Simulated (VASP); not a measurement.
# EuP2Os2 (I4/mmm) in VASP: single point with LDA+U

Aim: the single point of EuP2Os2 with LDA+U.

Program: VASP 6.6.1. These are calculated values, not measurements. Logs are shortened: lines on timing, memory, paths and dates and some standing lists are left out, and cuts for length are marked.

### Step 1. The cell of the first run

It takes space group I4/mmm (No. 139, tetragonal). Conventional cell: a = 4.057 Å, b = 4.057 Å, c = 10.833 Å, α = 90.00°, β = 90.00°, γ = 90.00°. Eu (site symmetry 4/mmm) has 10 P at 3.27 to 3.85 Å and 8 Os at 3.38 Å and 4 Eu at 4.06 Å within 4.3 Å. Within 3.3 Å of P (site symmetry 4mm) lie 4 Os at 2.33 Å and 1 P at 3.14 Å and 4 Eu at 3.27 Å. Within 3.1 Å of Os (site symmetry -4m2) lie 4 P at 2.33 Å and 4 Os at 2.87 Å.

### Step 2. Single point, LDA+U, collinear spin, ferromagnetic start

File INCAR:

```
PREC = Accurate
ENCUT = 520
EDIFF = 1E-6
ISMEAR = -1
SIGMA = 0.1
LREAL = False
LASPH = True
NELM = 150
ALGO = Normal
ISIF = 2
LWAVE = False
LCHARG = True
ISPIN = 2
MAGMOM = 7.6 -0.02 -0.02 -0.03 -0.03
LORBIT = 11
LMAXMIX = 6
LDAU = True
LDAUTYPE = 2
LDAUL = 3 -1 -1
LDAUU = 6 0 0
LDAUJ = 0 0 0
LDAUPRINT = 1
GGA = CA
LVHAR = True
NELECT = 42.8
NBANDS = 34
KPAR = 4
```

File KPOINTS:

```
Automatic mesh
0
Gamma
  14 14 14
```

File POSCAR:

```
EuP2Os2
1.0
   -2.0286052029      2.0286052029      5.4167441025
    2.0286052029     -2.0286052029      5.4167441025
    2.0286052029      2.0286052029     -5.4167441025
Eu P Os
1 2 2
Direct
    0.0000000000      0.0000000000      0.0000000000
    0.6448175700      0.6448175700      0.0000000000
    0.3551824300      0.3551824300      0.0000000000
    0.2500000000      0.7500000000      0.5000000000
    0.7500000000      0.2500000000      0.5000000000
```

Potentials or basis: VASP PAW PBE potentials, release 64 (Eu, P, Os).

Command:

```sh
$ cat potpaw_PBE.64/Eu/POTCAR potpaw_PBE.64/P/POTCAR potpaw_PBE.64/Os/POTCAR > POTCAR
$ mpirun -np 4 vasp_std > vasp.out
```

OUTCAR:

```text
PREC = Accurate
   ENCUT = 520
   EDIFF = 1E-6
   ISMEAR = -1
   LREAL = False
   LASPH = True
   NELM = 150
   ISIF = 2
   ISPIN = 2
   LORBIT = 11
   GGA = CA
   NELECT = 42.8

 ion  position               nearest neighbor table
   1  0.000  0.000  0.000-   4 3.38   5 3.38   4 3.38   5 3.38   5 3.38   4 3.38   5 3.38   4 3.38

   2  0.645  0.645  0.000-   4 2.33   5 2.33   4 2.33   5 2.33
   3  0.355  0.355  0.000-   4 2.33   5 2.33   4 2.33   5 2.33
   4  0.250  0.750  0.500-   3 2.33   2 2.33   3 2.33   2 2.33   5 2.87   5 2.87   5 2.87   5 2.87
                             1 3.38   1 3.38   1 3.38   1 3.38
   5  0.750  0.250  0.500-   3 2.33   2 2.33   3 2.33   2 2.33   4 2.87   4 2.87   4 2.87   4 2.87
                             1 3.38   1 3.38   1 3.38   1 3.38

  LATTYP: Found a body centered tetragonal cell.
 ALAT       =     4.0572104058
 C/A-ratio  =     2.6701815093

  Lattice vectors:

 A1 = (  -2.0286052029,   2.0286052029,   5.4167441025)
 A2 = (   2.0286052029,  -2.0286052029,   5.4167441025)
 A3 = (   2.0286052029,   2.0286052029,  -5.4167441025)

Analysis of symmetry for initial positions (statically):
=====================================================================
 Subroutine PRICEL returns:
 Original cell was already a primitive cell.

 Routine SETGRP: Setting up the symmetry group for a
 body centered tetragonal supercell.

 Subroutine GETGRP returns: Found 16 space group operations
 (whereof 16 operations were pure point group operations)
 out of a pool of 16 trial point group operations.

The static configuration has the point symmetry D_4h.

Analysis of symmetry for dynamics (positions and initial velocities):
=====================================================================
 Subroutine PRICEL returns:
 Original cell was already a primitive cell.

 Routine SETGRP: Setting up the symmetry group for a
 body centered tetragonal supercell.

 Subroutine GETGRP returns: Found 16 space group operations
[... 201 lines left out ...]
  o =  0.9679  v =  0.0000  1.0000 -0.0000 -0.0000 -0.0000 -0.0000 -0.0000  0.0000  0.0000  0.0000  0.0000  0.0000  0.0000  0.0000      0.0000  0.0000  0.0000  0.0000  0.0000  0.0000  0.0000  0.0000  0.0000  0.0000  0.0000  0.0000  0.0000  0.0000
  o =  0.9746  v = -0.8274  0.0000 -0.5616 -0.0000 -0.0000 -0.0000 -0.0000  0.0000  0.0000  0.0000  0.0000  0.0000  0.0000  0.0000      0.0000  0.0000  0.0000  0.0000  0.0000  0.0000  0.0000  0.0000  0.0000  0.0000  0.0000  0.0000  0.0000  0.0000
  o =  0.9746  v =  0.0000  0.0000  0.0000 -0.0000 -0.5616 -0.0000  0.8274  0.0000  0.0000  0.0000  0.0000  0.0000  0.0000  0.0000      0.0000  0.0000  0.0000  0.0000  0.0000  0.0000  0.0000  0.0000  0.0000  0.0000  0.0000  0.0000  0.0000  0.0000
  o =  0.9772  v =  0.0000  0.0000 -0.0000  1.0000 -0.0000 -0.0000  0.0000  0.0000  0.0000  0.0000  0.0000  0.0000  0.0000  0.0000      0.0000  0.0000  0.0000  0.0000  0.0000  0.0000  0.0000  0.0000  0.0000  0.0000  0.0000  0.0000  0.0000  0.0000

 number of electron      42.8000002 magnetization       6.9642413

 Free energy of the ion-electron system (eV)
  ---------------------------------------------------
  ext. energy  EPLUGINS =         0.00000000
  ---------------------------------------------------
  free energy    TOTEN  =       -53.03014518 eV

  energy without entropy =      -52.96607345  energy(sigma->0) =      -52.99810931

 E-fermi :   6.6809     XC(G=0): -11.7868

 val. band max:        6.6789468826   @ k =  -0.2143  -0.2857   0.2143
 cond. band min:       6.6811722070   @ k =  -0.2143   0.5000   0.1429
 fundamental gap:      0.0022253244
 Fermi energy:         6.6809167314

 spin component 1

 k-point     1 :       0.0000    0.0000    0.0000
  band No.  band energies     occupation
      1     -33.1174      1.00000
      2     -12.2369      1.00000
      3     -12.1922      1.00000
      4     -12.1922      1.00000
      5      -6.6809      1.00000
      6      -4.7489      1.00000
[... 1721 lines left out ...]
     32      15.2441      0.00000
     33      15.4386      0.00000

 [... further k-points ...]

 [bands above 33 left out]

------------------------ aborting loop because EDIFF is reached ----------------------------------------

  FORCE on cell =-STRESS in cart. coord.  units (eV):
  Direction    XX          YY          ZZ          XY          YZ          ZX
  --------------------------------------------------------------------------------------
  -------------------------------------------------------------------------------------
  Total       -3.6774875     -3.6774875     -3.6413472      0.0000000     -0.0000000      0.0000000
  in kB      -66.0797528    -66.0797528    -65.4303576      0.0000000     -0.0000000      0.0000000
  external PRESSURE =     -65.8632878 kB  Pullay stress =       0.0000000 kB

 VOLUME and BASIS-vectors are now :
 -----------------------------------------------------------------------------
  energy-cutoff  :      520.00
  volume of cell :       89.16
      direct lattice vectors                 reciprocal lattice vectors
    -2.028605203  2.028605203  5.416744103     0.000000000  0.246474770  0.092306373
     2.028605203 -2.028605203  5.416744103     0.246474770  0.000000000  0.092306373
     2.028605203  2.028605203 -5.416744103     0.246474770  0.246474770  0.000000000

 POSITION                                       TOTAL-FORCE (eV/Angst)
 -----------------------------------------------------------------------------------
      0.00000      0.00000      0.00000        -0.000000     -0.000000      0.000000
      0.00000      0.00000      6.98562        -0.000000     -0.000000     -0.134904
      0.00000      0.00000      3.84786         0.000000      0.000000      0.134904
      2.02861     -0.00000      2.70837        -0.000000     -0.000000      0.000000
     -0.00000      2.02861      2.70837        -0.000000     -0.000000     -0.000000
 -----------------------------------------------------------------------------------
    total drift:                                0.000000     -0.000000     -0.000000

  FREE ENERGIE OF THE ION-ELECTRON SYSTEM (eV)
  ---------------------------------------------------
  free  energy   TOTEN  =       -53.0301451771 eV

  energy  without entropy=      -52.9660734508  energy(sigma->0) =      -52.99810931

 total charge

# of ion       s       p       d       f       tot
--------------------------------------------------
    1        2.019   5.706   0.299   6.786  14.810
    2        1.007   1.439   0.000   0.000   2.446
    3        1.007   1.439   0.000   0.000   2.446
    4        0.591   0.661   6.366   0.000   7.617
    5        0.591   0.661   6.366   0.000   7.617
--------------------------------------------------
tot          5.215   9.905  13.030   6.786  34.936

 magnetization (x)

# of ion       s       p       d       f       tot
--------------------------------------------------
    1       -0.010  -0.088   0.053   6.766   6.721
    2       -0.005  -0.010   0.000   0.000  -0.015
    3       -0.005  -0.010   0.000   0.000  -0.015
    4       -0.003   0.003  -0.028   0.000  -0.029
    5       -0.003   0.003  -0.028   0.000  -0.029
--------------------------------------------------
tot         -0.026  -0.102  -0.004   6.766   6.634
```

stdout:

```text
POSCAR found type information on POSCAR EuP Os
 POSCAR found :  3 types and       5 ions
 scaLAPACK will be used
 -----------------------------------------------------------------------------
|                                                                             |
|                                                                             |
|     You enforced a specific xc type in the INCAR file but a different       |
|     I HOPE YOU KNOW WHAT YOU ARE DOING!                                     |
|                                                                             |
 -----------------------------------------------------------------------------

 LDA part: xc-table for (Slater(with rela. corr.)+CA(PZ))
 , standard interpolation
 POSCAR, INCAR and KPOINTS ok, starting setup
 FFT: planning ... GRIDC
 FFT: planning ... GRID_SOFT
 FFT: planning ... GRID
 WAVECAR not read
 entering main loop
 the old and the new charge density differ
 old charge density:    43.00000 new   42.80000
BRMIX: very serious problems
 the old and the new charge density differ
 old charge density:    43.00000 new   42.80000
BRMIX: very serious problems
 the old and the new charge density differ
 old charge density:    43.00000 new   42.80000
BRMIX: very serious problems
 the old and the new charge density differ
 old charge density:    43.00000 new   42.80000
    0.447E+01
```

Wall time 13 min (4 MPI ranks of Intel Xeon 6975P-C (Granite Rapids), shared host); peak memory 1.2 GiB.

Results:

| Property | Result |
| --- | --- |
| Free energy | -53.0301 eV |
| Largest force | 0.135 eV/Å |
| Net moment | 6.96 μB per cell |
| Site moments | Eu +6.72; P -0.01; Os -0.03 μB |
| Valence electrons inside the program's atomic spheres | Eu 14.81; P 2.45; Os 7.62 |

Forces on the atoms (eV/Å):
```
Eu   0.000  0.000  0.000
P    0.000  0.000 -0.135
P    0.000  0.000  0.135
Os   0.000  0.000  0.000
Os   0.000  0.000  0.000
```

Eigenvalues of the final occupation matrices:
| site | spin | trace | eigenvalues |
| --- | --- | --- | --- |
| site 1 f | 1 | 6.78 | 0.96 0.96 0.96 0.97 0.97 0.97 0.98 |
| site 1 f | 2 | 0.01 | 0.00 0.00 0.00 0.00 0.00 0.00 0.00 |

Caveat: the cell carries a net charge on a neutralising background, which shifts energy and pressure; the cell is charged against a uniform background, so pressure and absolute levels hang on convention; the PAW data sets were made with another functional, which shifts forces and pressure a little; spin-orbit coupling is left out, which moves the levels of the heavy elements; a cell with one magnetic atom can't hold antiferromagnetic order, which such compounds often take.
